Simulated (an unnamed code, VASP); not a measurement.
# Al2O3 (Corundum): VASP beside the unnamed code, part 2 of 2

One calculation is typed for both programs; each brings its own data sets. How far apart do they land? The cell is taken from a series of runs on this material, whose earlier steps may have relaxed, scaled, displaced or heated it; both programs get it as it stands.

VASP 6.6.1 and the unnamed code.

So far. Step 2 (VASP: single point, LDA, pair 1): The run ends at a pressure of -4.81 GPa, with forces up to 0.079 eV/Å. Step 5 (VASP: single point, PBE with D3(BJ)): The run ends at a pressure of 2.65 GPa, with forces up to 0.029 eV/Å.

## Step 6: unnamed code: single point, PBE with D3(BJ)

Level of this step: the unnamed code beside VASP: Kohn-Sham DFT, plane waves, PBE with D3(BJ) (unnamed code).

The same cell, functional and mesh now go to the unnamed code.

The cell is taken from a series of runs on this material, whose earlier steps may have relaxed, scaled, displaced or heated it; both programs get it as it stands.

Contents of input.yaml:

```yaml
crystal:
  lattice:
    - [2.38025, 1.3742379782, 4.3318666667]
    - [-2.38025, 1.3742379782, 4.3318666667]
    - [0.0, -2.7484759565, 4.3318666667]
  atoms:
    - { symbol: Al, position: [0.3519521927, 0.3519521927, 0.3519521927] }
    - { symbol: Al, position: [0.1480478073, 0.1480478073, 0.1480478073] }
    - { symbol: Al, position: [0.6480478073, 0.6480478073, 0.6480478073] }
    - { symbol: Al, position: [0.8519521927, 0.8519521927, 0.8519521927] }
    - { symbol: O, position: [0.5563111599, 0.9436888401, 0.25] }
    - { symbol: O, position: [0.25, 0.5563111599, 0.9436888401] }
    - { symbol: O, position: [0.9436888401, 0.25, 0.5563111599] }
    - { symbol: O, position: [0.4436888401, 0.0563111599, 0.75] }
    - { symbol: O, position: [0.75, 0.4436888401, 0.0563111599] }
    - { symbol: O, position: [0.0563111599, 0.75, 0.4436888401] }
kpoints:
  mp_grid: { grid: [6, 6, 6] }
hamiltonian:
  xc: pbe
  dispersion: d3bj
scf:
  occupations: { method: fixed }
  n_extra_bands: 7
  lower_state_search: "off"
  convergence: { dr2_threshold: 1.0e-09 }
output:
  eigenvalues: true
basis:
  ecutwfc: 650
```

On the command line:

```console
$ dft run input.yaml --threads 20 --pin off --max-ram 73728MiB --backend cpu --events-out ev --progress --plain --runs-dir out
```

Numbers of over 12 decimals in the logs are rounded to 6 here.

What it wrote:

```text
[...]
Crystal: 10 atoms, lattice volume = 85.018 Å³
Basis set: ecut = 650 eV, 3235 PW (Γ)
Bands: 31, of which v1, the nominal top of the filled ones, is band 24 counted from 1 (23 counted from 0)
Symmetry: 12 space group operations
[...]
k-points: 32 of 216
[...]
--- Band table (eV; the first three rows and the last of 32) ---
  k-point 0: bands = [... 20 lower, 7.2502, 7.7060, 7.7060, 7.7424, 13.9705, 16.8976, 18.5224, 19.2894, ... 3 higher]
  k-point 1: bands = [... 20 lower, 7.0602, 7.3997, 7.6658, 7.6929, 14.5999, 17.4037, 18.0847, 18.9703, ... 3 higher]
  k-point 2: bands = [... 20 lower, 6.9003, 7.1979, 7.5173, 7.5587, 15.9124, 17.5749, 17.9174, 18.2769, ... 3 higher]
  k-point 31: bands = [... 20 lower, 7.3695, 7.3695, 7.3695, 7.3695, 16.4267, 16.4267, 18.8812, 18.8812, ... 3 higher]
[key lines of the parts left out:]
SCF converged after 7 iterations
Free energy (F): -5571.955727 eV
Fermi energy:    7.742353 eV
```

Run time: 4 s. Hardware: 20 threads of Arm Neoverse V2, shared host; peak memory 0.96 GiB.

## Step 7: Differences

The two programs side by side:

| quantity | unnamed code | VASP | difference |
| --- | --- | --- | --- |
| gap on the k mesh (eV) | 6.228 | 6.227 | +0.002 |

A gap on the mesh is an upper bound, since the band edges may lie between its points.

## Step 8: VASP: single point, LDA, pair 3

A single point takes one fixed geometry, so differences don't come from the geometry; what else differs is listed under the comparison. The cell compared in this pair holds 88.42 Å³, against 85.02 Å³ for the pair before.

Contents of INCAR:

```
SYSTEM = Al2O3
PREC = Accurate
ENCUT = 520
EDIFF = 1E-06
NELM = 120
ISMEAR = 0
SIGMA = 0.01
LREAL = .FALSE.
ALGO = Normal
GGA = PW92
NBANDS = 34
LORBIT = 11
LWAVE = .FALSE.
LCHARG = .FALSE.
ISIF = 2
LASPH = .TRUE.
GGA_COMPAT = .FALSE.
EFERMI = MIDGAP
KPAR = 2
```

Contents of POSCAR:

```
Al2O3
1.0
    2.4115726709      1.3923221307      4.3888714495
   -2.4115726709      1.3923221307      4.3888714495
    0.0000000000     -2.7846442615      4.3888714495
Al O
4 6
Direct
    0.3520398352      0.3520398352      0.3520398352
    0.1479601648      0.1479601648      0.1479601648
    0.6479601648      0.6479601648      0.6479601648
    0.8520398352      0.8520398352      0.8520398352
    0.5559083774      0.9440916226      0.2500000000
    0.2500000000      0.5559083774      0.9440916226
    0.9440916226      0.2500000000      0.5559083774
    0.4440916226      0.0559083774      0.7500000000
    0.7500000000      0.4440916226      0.0559083774
    0.0559083774      0.7500000000      0.4440916226
```

Contents of KPOINTS:

```
Automatic mesh
0
Gamma
6 6 6
0 0 0
```

PAW data sets: Al and O (LDA family, release 64).

On the command line:

```console
$ mpirun -np 2 vasp_std
```

What it wrote:

```text
[banner, memory and clock lines left out]
running    2 mpi-ranks, on    1 nodes
[...]
[... a notice as in an earlier step ...]

 LDA part: xc-table for (Slater(with rela. corr.)+PW92), standard interpolation
 POSCAR, INCAR and KPOINTS ok, starting setup
[...]
entering main loop
       N       E                     dE             d eps       ncg     rms          rms(c)
DAV:   1     0.216292731491E+03    0.21629E+03   -0.25206E+04  2176   0.134E+03
DAV:   2    -0.786136807690E+02   -0.29491E+03   -0.28467E+03  2770   0.287E+02
DAV:   3    -0.911543386187E+02   -0.12541E+02   -0.12495E+02  2808   0.609E+01
DAV:   4    -0.912479037751E+02   -0.93565E-01   -0.93502E-01  2664   0.610E+00
[...]
DAV:  10    -0.829566700107E+02   -0.91542E-04   -0.50698E-04  2630   0.143E-01    0.636E-02
DAV:  11    -0.829566421661E+02    0.27845E-04   -0.15878E-04  2674   0.735E-02    0.255E-02
DAV:  12    -0.829566425235E+02   -0.35732E-06   -0.47533E-06  2688   0.144E-02
   1 F= -.82956643E+02 E0= -.82956643E+02  d E =0.000000E+00
```

From OUTCAR (step 8):

```text
  Total       -7.5031928     -7.5031928     -7.3563340      0.0000000      0.0000000      0.0000000
  in kB     -135.9604200   -135.9604200   -133.2992891      0.0000000      0.0000000      0.0000000
  external PRESSURE =    -135.0733764 kB  Pullay stress =       0.0000000 kB

 POSITION                                       TOTAL-FORCE (eV/Angst)
 -----------------------------------------------------------------------------------
      0.00000     -0.00000      4.63517        -0.000000     -0.000000      0.000379
      0.00000     -0.00000      1.94813        -0.000000      0.000000     -0.000379
      0.00000     -0.00000      8.53144        -0.000000      0.000000     -0.000379
      0.00000     -0.00000     11.21848        -0.000000     -0.000000      0.000379
     -0.93613      1.39232      7.68053        -0.080923      0.000000      0.000000
     -0.73772     -1.50688      7.68053         0.040461     -0.070081     -0.000000
      1.67385      0.11455      7.68053         0.040461      0.070081     -0.000000
      0.93613     -1.39232      5.48609         0.080923      0.000000      0.000000
      0.73772      1.50688      5.48609        -0.040461      0.070081     -0.000000
     -1.67385     -0.11455      5.48609        -0.040461     -0.070081     -0.000000
 -----------------------------------------------------------------------------------
    total drift:                               -0.000000      0.000000      0.000000

  FREE ENERGIE OF THE ION-ELECTRON SYSTEM (eV)
  ---------------------------------------------------
  free  energy   TOTEN  =       -82.9566425235 eV

  energy  without entropy=      -82.9566425235  energy(sigma->0) =      -82.95664252

[... 1 part as in an earlier step ...]

[... 2 further parts left out ...]
[key lines of the parts left out:]
E-fermi :   8.2227
```

The run ends at a pressure of -13.51 GPa, with forces up to 0.081 eV/Å.

## Step 9: unnamed code: single point, LDA, pair 3

The same cell, functional (in two slightly different forms) and mesh now go to the unnamed code.

The cell is taken from a series of runs on this material, whose earlier steps may have relaxed, scaled, displaced or heated it; both programs get it as it stands.

Contents of input.yaml:

```yaml
crystal:
  lattice:
    - [2.4115726709, 1.3923221307, 4.3888714495]
    - [-2.4115726709, 1.3923221307, 4.3888714495]
    - [0.0, -2.7846442615, 4.3888714495]
  atoms:
    - { symbol: Al, position: [0.3520398352, 0.3520398352, 0.3520398352] }
    - { symbol: Al, position: [0.1479601648, 0.1479601648, 0.1479601648] }
    - { symbol: Al, position: [0.6479601648, 0.6479601648, 0.6479601648] }
    - { symbol: Al, position: [0.8520398352, 0.8520398352, 0.8520398352] }
    - { symbol: O, position: [0.5559083774, 0.9440916226, 0.25] }
    - { symbol: O, position: [0.25, 0.5559083774, 0.9440916226] }
    - { symbol: O, position: [0.9440916226, 0.25, 0.5559083774] }
    - { symbol: O, position: [0.4440916226, 0.0559083774, 0.75] }
    - { symbol: O, position: [0.75, 0.4440916226, 0.0559083774] }
    - { symbol: O, position: [0.0559083774, 0.75, 0.4440916226] }
kpoints:
  mp_grid: { grid: [6, 6, 6] }
hamiltonian:
  xc: lda
scf:
  occupations: { method: fixed }
  n_extra_bands: 7
  lower_state_search: "off"
  convergence: { dr2_threshold: 1.0e-09 }
output:
  eigenvalues: true
basis:
  ecutwfc: 650
```

On the command line:

```console
$ dft run input.yaml --threads 20 --pin off --max-ram 73728MiB --backend cpu --events-out ev --progress --plain --runs-dir out
```

What it wrote:

```text
[...]
Crystal: 10 atoms, lattice volume = 88.419 Å³
Basis set: ecut = 650 eV, 3295 PW (Γ)
Bands: 31, of which v1, the nominal top of the filled ones, is band 24 counted from 1 (23 counted from 0)
Symmetry: 12 space group operations
[...]
k-points: 32 of 216
[...]
--- Band table (eV; the first three rows and the last of 32) ---
  k-point 0: bands = [... 20 lower, 6.4362, 6.8627, 6.8627, 6.8810, 12.5710, 15.5559, 16.9312, 17.9042, ... 3 higher]
  k-point 1: bands = [... 20 lower, 6.2488, 6.5659, 6.8272, 6.8432, 13.1995, 16.0418, 16.5697, 17.5246, ... 3 higher]
  k-point 2: bands = [... 20 lower, 6.0886, 6.3769, 6.6881, 6.7211, 14.4925, 16.1182, 16.4836, 16.8192, ... 3 higher]
  k-point 31: bands = [... 20 lower, 6.5436, 6.5436, 6.5436, 6.5436, 15.0252, 15.0252, 17.4043, 17.4043, ... 3 higher]
[key lines of the parts left out:]
SCF converged after 7 iterations
Free energy (F): -5399.673175 eV
Fermi energy:    6.880964 eV
```

The job ended after 1.6 s (20 threads of Arm Neoverse V2, shared host; peak memory 0.97 GiB).

## Step 10: Comparison

The two programs side by side:

| quantity | unnamed code | VASP | difference |
| --- | --- | --- | --- |
| gap on the k mesh (eV) | 5.690 | 5.700 | -0.010 |

A gap on the mesh is an upper bound, since the band edges may lie between its points.

## Step 11: Outcome

```
difference in gap on the k mesh (single point, LDA, pair 1)     : -0.011 eV
difference in gap on the k mesh (single point, PBE with D3(BJ)) : 0.0015 eV
difference in gap on the k mesh (single point, LDA, pair 3)     : -0.0097 eV
```

What this shows: The difference in gap on the k mesh is -0.011 eV (single point, LDA, pair 1), within the 0.08 eV picked in this series as the mark of a large difference. 5 further pairs of this series are not shown here. Such differences can come from data sets, numerical settings and the points named under the comparisons, not from the functional's error against experiment.

[Lines on the potential files, build, host, timing and source positions are cut from VASP's logs without a mark.]

[Logs are printed without paths, hosts, clocks, repeated set-up lines and the standing remarks that a program may print on its own settings, such as how far it seeks lower states.]

[Hosts, paths, dates, database ids (printed as entryN), source tags and the programs' standing remarks are cut or masked in the printed files.]

[VASP runs that did not converge can be left out without a line of their own.]
